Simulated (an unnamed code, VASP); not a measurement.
## AlGa3As4 (Al0.22Ga0.78As, zincblende alloy): VASP beside the unnamed code

Aim: how closely do two programs agree when they are given the same cell, functional and k mesh? The cell is invented: As first built, before any earlier steps moved the atoms or strained the cell (in the runner's words): 1x2x2 conventional cells of the GaAs type (32 atoms: 4 Al, 12 Ga, 16 As); Ga/Al share their sites, the best of 600 random draws by like-pair counts in two shells; start lattice by linear mixing of the end members' cells; atoms moved at random by 0.02 A. It may not be a known or stable phase. The structure shown is the start of the unnamed-code relaxation below; VASP solves that cell, so the two are compared at the walk's first step.

Main program and level: unnamed code; plane waves, with VASP 6.6.1 beside it; PBEsol, LDA and PBE.

## (1) The structure

The cell holds 32 atoms: 4 Al, 12 Ga and 16 As. Its edges and angles: a = 5.655 Å, b = 11.311 Å, c = 11.311 Å, α = 90.0°, β = 90.0°, γ = 90.0°. It derives from GaAs (GaAs type, space group 216), repeated 1×2×2. As first built, before any earlier steps moved the atoms or strained the cell (in the runner's words): 1x2x2 conventional cells of the GaAs type (32 atoms: 4 Al, 12 Ga, 16 As); Ga/Al share their sites, the best of 600 random draws by like-pair counts in two shells; start lattice by linear mixing of the end members' cells; atoms moved at random by 0.02 A.

## (2) the unnamed code: relaxation, PBEsol

The unnamed code runs on its default PAW (the set named soft_2) files.

The two programs are compared at the cell with which this relaxation starts, whose forces are those of its first step.

input.yaml

```yaml
crystal:
  lattice:
    - [5.65526, 0.0, 0.0]
    - [0.0, 11.31052, 0.0]
    - [0.0, 0.0, 11.31052]
  atoms:
    - { symbol: Al, position: [0.99058, 0.00107, 0.99956] }
    - { symbol: Al, position: [0.99468, 0.25123, 0.24991] }
    - { symbol: Al, position: [0.51043, 0.99607, 0.74858] }
    - { symbol: Al, position: [0.50018, 0.74932, 0.00115] }
    - { symbol: Ga, position: [0.50315, 0.00085, 0.25012] }
    - { symbol: Ga, position: [0.49755, 0.25032, 0.00158] }
    - { symbol: Ga, position: [0.00043, 0.99629, 0.50299] }
    - { symbol: Ga, position: [0.99825, 0.25156, 0.74912] }
    - { symbol: Ga, position: [0.50384, 0.24943, 0.50265] }
    - { symbol: Ga, position: [0.00464, 0.49887, 0.99485] }
    - { symbol: Ga, position: [0.00124, 0.74826, 0.25174] }
    - { symbol: Ga, position: [0.50135, 0.49935, 0.24833] }
    - { symbol: Ga, position: [0.99701, 0.5026, 0.50171] }
    - { symbol: Ga, position: [0.99925, 0.75058, 0.75164] }
    - { symbol: Ga, position: [0.49936, 0.49681, 0.75295] }
    - { symbol: Ga, position: [0.49888, 0.74893, 0.50006] }
    - { symbol: As, position: [0.24664, 0.12309, 0.37541] }
    - { symbol: As, position: [0.24752, 0.37577, 0.12573] }
    - { symbol: As, position: [0.75704, 0.12455, 0.12518] }
    - { symbol: As, position: [0.74813, 0.37713, 0.37589] }
    - { symbol: As, position: [0.25141, 0.12837, 0.87554] }
    - { symbol: As, position: [0.25102, 0.37271, 0.62194] }
    - { symbol: As, position: [0.74825, 0.12521, 0.6231] }
    - { symbol: As, position: [0.74668, 0.37637, 0.87403] }
    - { symbol: As, position: [0.248, 0.62443, 0.3731] }
    - { symbol: As, position: [0.25312, 0.87757, 0.12688] }
    - { symbol: As, position: [0.75552, 0.62155, 0.12664] }
    - { symbol: As, position: [0.74962, 0.87748, 0.3739] }
    - { symbol: As, position: [0.25298, 0.62821, 0.87615] }
    - { symbol: As, position: [0.25061, 0.87479, 0.62602] }
    - { symbol: As, position: [0.74951, 0.62303, 0.6262] }
    - { symbol: As, position: [0.7561, 0.87581, 0.87702] }
kpoints:
  mp_grid: { grid: [3, 2, 2], shift: [0.0, 0.5, 0.5] }
hamiltonian:
  xc: pbesol
scf:
  occupations: { method: fixed }
output:
  forces: true
  stress: true
relax:
  f_tol: 0.02
  max_steps: 45
  cell: { stress_tol: 0.1 }
```

The run is started by

```console
$ dft run input.yaml --threads 8 --pin off --max-ram 15360MiB --backend cpu --events-out ev --progress --plain --runs-dir out
```

Numbers of over 12 decimals in the logs are rounded to 6 here.

Log:

```text
The last accepted step is kept in <dir> (removed where the run ends without a failure and the disk answers)
Engine: dft, aarch64-unknown-linux-gnu
Pseudopotentials: kind: paw
Pseudopotential: Al, paw, valence charge 3, recommended cutoff 420 eV (normal), Al.paw
Pseudopotential: Ga, paw, valence charge 13, recommended cutoff 420 eV (normal), Ga.paw
Pseudopotential: As, paw, valence charge 15, recommended cutoff 420 eV (normal), As.paw
Functional definition: PBEsol
  exchange = pbesol_x
  correlation = pbesol_c
Crystal: 32 atoms, lattice volume = 723.465 Å³
Basis set: ecut = 420 eV, 14199 PW (Γ), exchange–correlation on 80×160×160 points (8 copies of the dense FFT grid, shifted against one another)
Bands: 245, of which v1, the nominal top of the filled ones, is band 204 counted from 1 (203 counted from 0)
Symmetry: 1 space group operations
Space group: P1 (ITA 1), of the structure as read, at distance tolerance 9.0e-5 Å
k-points: 6 of 12 (time reversal used)
Non-local potential: Al, projectors of the file, l = 0: 2, l = 1: 2, l = 2: 1
Non-local potential: Ga, projectors of the file, l = 0: 2, l = 1: 2, l = 2: 3, l = 3: 1
Non-local potential: As, projectors of the file, l = 0: 2, l = 1: 2, l = 2: 3, l = 3: 1
PAW form: soft (Blöchl's): semilocal exchange-correlation on the pseudo side does not see the compensation charge
PAW frozen core: Al, regenerated for the run's functional, and the local potential with it (the file was generated under x = pbe(κ = 0.804, μ = 0.219515), c = pbe(β = 0.066725))
PAW frozen core: Ga, regenerated for the run's functional, and the local potential with it (the file was generated under x = pbe(κ = 0.804, μ = 0.219515), c = pbe(β = 0.066725))
PAW frozen core: As, regenerated for the run's functional, and the local potential with it (the file was generated under x = pbe(κ = 0.804, μ = 0.219515), c = pbe(β = 0.066725))
PAW one-centre angular grid: Al, 110 points (default); XC on 64 Gauss nodes
PAW one-centre angular grid: Ga, 590 points (default); XC on 64 Gauss nodes
PAW one-centre angular grid: As, 590 points (default); XC on 64 Gauss nodes
Initial density: superposition of atomic densities (neutral atoms: chi_scale 0, normalization atom), corrected by the library's trained network
Initial wavefunctions: pseudopotential atomic-orbital guess
Functional: x = pbesol(κ = 0.804, μ = 0.123457), c = pbesol(β = 0.046)
SCF iter   1: F=—  HF=-124035.809086 eV  |F-HF|=—  |Δ(HF+E_count)|=         —  Δρ=3.16e-3  dr2=1.23e-1  ethr=1.77e-3  ⟨swp⟩=4.7  Hψ=4351  notcnv=0  defer=198
preconditioner: auto → Resta (q_TF=auto, 2.480 Å⁻¹)  ε∞=3.6  [insulator: Δε(μ)=1.360 eV  Ē_g=13.484 eV  n_scr=168 (ndim 8)  ℏωp=21.7 eV  f_vac=0.061  ε∞_Penn≈3.6]
SCF iter   2: F=—  HF=-124035.759763 eV  |F-HF|=—  |Δ(HF+E_count)|=   4.93e-2  Δρ=1.64e-3  dr2=3.13e-2  ethr=3.01e-5  ⟨swp⟩=3.0  Hψ=2868  notcnv=0  defer=234
SCF iter   3: F=—  HF=-124035.755599 eV  |F-HF|=—  |Δ(HF+E_count)|=   4.16e-3  Δρ=5.32e-4  dr2=3.84e-3  ethr=7.66e-6  ⟨swp⟩=2.0  Hψ=1650  notcnv=0  defer=234
SCF iter   4: F=—  HF=-124035.755953 eV  |F-HF|=—  |Δ(HF+E_count)|=   3.54e-4  Δρ=1.93e-4  dr2=4.60e-4  ethr=9.41e-7  ⟨swp⟩=2.0  Hψ=2092  notcnv=0  defer=234
SCF iter   5: F=—  HF=-124035.756030 eV  |F-HF|=—  |Δ(HF+E_count)|=   7.73e-5  Δρ=1.19e-4  dr2=7.67e-5  ethr=1.13e-7  ⟨swp⟩=2.0  Hψ=2020  notcnv=0  defer=194
SCF iter   6: F=—  HF=-124035.755789 eV  |F-HF|=—  |Δ(HF+E_count)|=   2.41e-4  Δρ=2.74e-5  dr2=4.96e-6  ethr=1.88e-8  ⟨swp⟩=2.0  Hψ=2020  notcnv=0  defer=194
SCF iter   7: F=—  HF=-124035.755798 eV  |F-HF|=—  |Δ(HF+E_count)|=   8.81e-6  Δρ=7.97e-6  dr2=4.53e-7  ethr=1.22e-9  ⟨swp⟩=2.0  Hψ=2248  notcnv=0  defer=194
SCF iter   8: F=-124035.755798 eV  HF=-124035.755798 eV  |F-HF|=2.85e-9  |Δ(HF+E_count)|=   4.65e-7  Δρ=2.18e-6  dr2=3.63e-8  ethr=2.45e-11  ⟨swp⟩=4.0  Hψ=5166  notcnv=0
SCF 1 converged in 8 iterations: F = -124035.755798 eV  dr2 = 3.63e-8
  greatest PAW one-centre occupation: 0.999 electrons in one spin orbital (limit 2), on the As atom at site 23 (counted from 0), in its partial waves of l = 2
relax step   1: F+E_penalty+E_count = -124035.75579810 eV  Δ(F+E_penalty+E_count) = +0.000e0 eV  max|allowed force component| = 9.522e-1 eV/Å  Δτ_max = 0.0000 Å  P = +0.396 GPa  Ω = 723.465 Å³  (8 SCF iters, dr2 threshold 1.00e-7 eV, accepted)
[...]
relax step   3: F+E_penalty+E_count = -124035.97463802 eV  Δ(F+E_penalty+E_count) = -1.111e-2 eV  max|allowed force component| = 9.016e-3 eV/Å  Δτ_max = 0.0205 Å  P = +0.007 GPa  Ω = 726.670 Å³  energy of the carried Pulay correction = -5.869e-4 eV  (5 SCF iters, dr2 threshold 1.04e-6 eV, accepted)
[...]
relax step   4: F+E_penalty+E_count = -124035.97508111 eV  Δ(F+E_penalty+E_count) = -4.431e-4 eV  max|allowed force component| = 9.016e-3 eV/Å  Δτ_max = 0.0000 Å  P = +0.008 GPa  Ω = 726.670 Å³  stress off target by 1.45e-2 GPa  SCF on the basis re-selected at this cell (its energy is not comparable with the rows above)  (5 SCF iters)
basis re-selected at this cell: Δ(F+E_penalty+E_count) = -4.431e-4 eV, ΔP = +0.001 GPa vs the last step (what re-selecting the basis moved, of the pressure what is left beyond the Pulay correction that the steps carried, after the strain that the cell walked since its last selection, with what the two solves' SCF thresholds leave and, on support functions, any second-order correction that the steps lacked; it is no m [...]
SCF converged after 5 iterations
Free energy (F): -124035.975081 eV
Harris-Foulkes:  -124035.975081 eV  (|F-HF|=3.74e-9)
Internal energy: -124035.975081 eV  (E = F + TS)
E sigma→0 (E₀):  -124035.975081 eV
Fermi energy:    7.493692 eV
--- Per-component energies (eV) ---
  E_band       = -4929.573479
  E_kinetic    = 3138.112921
  E_local      = -58323.340321  (includes V_loc(G=0)·N_el)
  E_nonlocal   = -5537.134516
  E_hartree    = 29568.227159
  E_xc         = -2237.960047
  E_vxc        = -2081.394507  (∫ρ·V_xc dr)
  E_paw        = -53906.993279  (= ΣΔE_a)
  E_vpaw       = -1262.270860  (= ΣTr[D̂ρ^β])
  E_aug_tail   = -0.001585  (compensation charges beyond the density's cutoff)
  E_ewald      = -36762.780562
  E_core_change = 25.895149  (= ΣΔE_core)
  E_smearing   = -0.000000  (= −TS)
  E_closure    = 0.000000  (closes the sum)
  Σ components = -124035.975081   (vs F -124035.975081, Δ=0.00e0)
--- Forces (eV/Å), atoms counted from 1 ---
  atom   1  Al     0.00011937    -0.00605962    -0.00262902
  atom   2  Al     0.00115872     0.00212583     0.00357770
  atom   3  Al    -0.00466093     0.00170163     0.00607198
  atom   4  Al     0.00155683     0.00901624     0.00276998
  atom   5  Ga     0.00397540     0.00235874    -0.00546314
  atom   6  Ga     0.00236960    -0.00145140    -0.00098627
  atom   7  Ga     0.00295500    -0.00033374     0.00273281
  atom   8  Ga     0.00067021    -0.00157471     0.00091376
  atom   9  Ga    -0.00009910    -0.00100540    -0.00562120
  atom  10  Ga     0.00270089     0.00518543     0.00055536
  atom  11  Ga     0.00151780     0.00369481    -0.00334029
  atom  12  Ga     0.00011748    -0.00429839    -0.00072230
  atom  13  Ga    -0.00306660    -0.00135766     0.00134255
  atom  14  Ga    -0.00194812    -0.00111802    -0.00177958
  atom  15  Ga    -0.00331641     0.00343414    -0.00238099
  atom  16  Ga    -0.00179660     0.00178858     0.00242272
  atom  17  As    -0.00190645    -0.00591979     0.00302171
  atom  18  As     0.00064658     0.00163437    -0.00280158
  atom  19  As    -0.00366512    -0.00138402    -0.00102158
  atom  20  As    -0.00014890     0.00143117    -0.00147380
  atom  21  As     0.00118915     0.00523450    -0.00484077
  atom  22  As    -0.00157833    -0.00145288     0.00317163
  atom  23  As    -0.00010977     0.00145112     0.00053978
  atom  24  As     0.00234658    -0.00271571     0.00050972
  atom  25  As    -0.00289879     0.00001764     0.00190021
  atom  26  As    -0.00067832    -0.00457886     0.00327917
  atom  27  As     0.00080446    -0.00199044     0.00102050
  atom  28  As     0.00234351    -0.00251389    -0.00068448
  atom  29  As     0.00013291    -0.00396348     0.00033926
  atom  30  As     0.00236196     0.00232499    -0.00304363
  atom  31  As    -0.00008646     0.00000898    -0.00014837
  atom  32  As    -0.00100785     0.00031132     0.00276864
  max |Σ_I F_I| component: 1.47e-6 eV/Å
--- Stress (GPa, compression-positive) ---
        0.014344       0.001307       0.000404
        0.001307       0.004658      -0.004392
        0.000403      -0.004392       0.004044
  P = ⅓ Tr σ = 0.0077 GPa (0.077 kbar)
--- Relaxed structure (3 steps of the walk, 3 accepted, 1 SCFs on fresh bases) ---
  F+E_penalty+E_count = -124035.97508111 eV   max|allowed force component| = 9.016e-3 eV/Å   (the final SCF, on the basis selected at the relaxed cell)
  cell:  # Å, volume = 726.6698 Å³
    - [5.661928, -9.454495004559826e-5, 7.093665446337232e-5]
    - [-0.00018909, 11.328783, 0.000562941]
    - [0.000141873, 0.000562941, 11.328945]
  atoms:
    - { symbol: Al, position: [0.999809, 0.000131198, 1.000468] }
    - { symbol: Al, position: [0.999758, 0.249943, 0.250284] }
    - { symbol: Al, position: [0.500866, 0.999966, 0.750084] }
    - { symbol: Al, position: [0.500569, 0.749709, 0.000360836] }
    - { symbol: Ga, position: [0.499874, -0.000238383, 0.250828] }
    - { symbol: Ga, position: [0.499933, 0.250313, 0.000214222] }
    - { symbol: Ga, position: [0.00071346, 0.999849, 0.500041] }
    - { symbol: Ga, position: [1.000688, 0.250253, 0.750173] }
    - { symbol: Ga, position: [0.500792, 0.250061, 0.500612] }
    - { symbol: Ga, position: [0.000556616, 0.499651, 1.000165] }
    - { symbol: Ga, position: [0.000501934, 0.749791, 0.250620] }
    - { symbol: Ga, position: [0.500784, 0.500134, 0.250371] }
    - { symbol: Ga, position: [1.000385, 0.500150, 0.500381] }
    - { symbol: Ga, position: [1.000546, 0.749422, 0.749804] }
    - { symbol: Ga, position: [0.500315, 0.499734, 0.750307] }
    - { symbol: Ga, position: [0.500263, 0.749866, 0.500155] }
    - { symbol: As, position: [0.250751, 0.125064, 0.375498] }
    - { symbol: As, position: [0.250641, 0.375117, 0.125328] }
    - { symbol: As, position: [0.749190, 0.124942, 0.125398] }
    - { symbol: As, position: [0.750136, 0.375166, 0.375562] }
    - { symbol: As, position: [0.250371, 0.125108, 0.875305] }
    - { symbol: As, position: [0.250476, 0.375045, 0.625257] }
    - { symbol: As, position: [0.751143, 0.125042, 0.625103] }
    - { symbol: As, position: [0.750378, 0.374868, 0.875270] }
    - { symbol: As, position: [0.250580, 0.624938, 0.375278] }
    - { symbol: As, position: [0.250271, 0.874970, 0.125537] }
    - { symbol: As, position: [0.751007, 0.624740, 0.125380] }
    - { symbol: As, position: [0.750417, 0.874900, 0.375331] }
    - { symbol: As, position: [0.250108, 0.624701, 0.875158] }
    - { symbol: As, position: [0.250135, 0.874784, 0.625096] }
    - { symbol: As, position: [0.750086, 0.624840, 0.625240] }
    - { symbol: As, position: [0.750926, 0.874649, 0.875060] }
```

Run time: 79 s. Hardware: 8 threads of Arm Neoverse V1, shared host; peak memory 4.5 GiB.

[end of part 1 of 3]

[Lines on the potential files, build, host, timing and source positions are cut from VASP's logs without a mark.]

[Logs are printed without paths, hosts, clocks, repeated set-up lines and the standing remarks that a program may print on its own settings, such as how far it seeks lower states.]

[Hosts, paths, dates, database ids (printed as entryN), source tags and the programs' standing remarks are cut or masked in the printed files.]

[VASP runs that did not converge can be left out without a line of their own.]
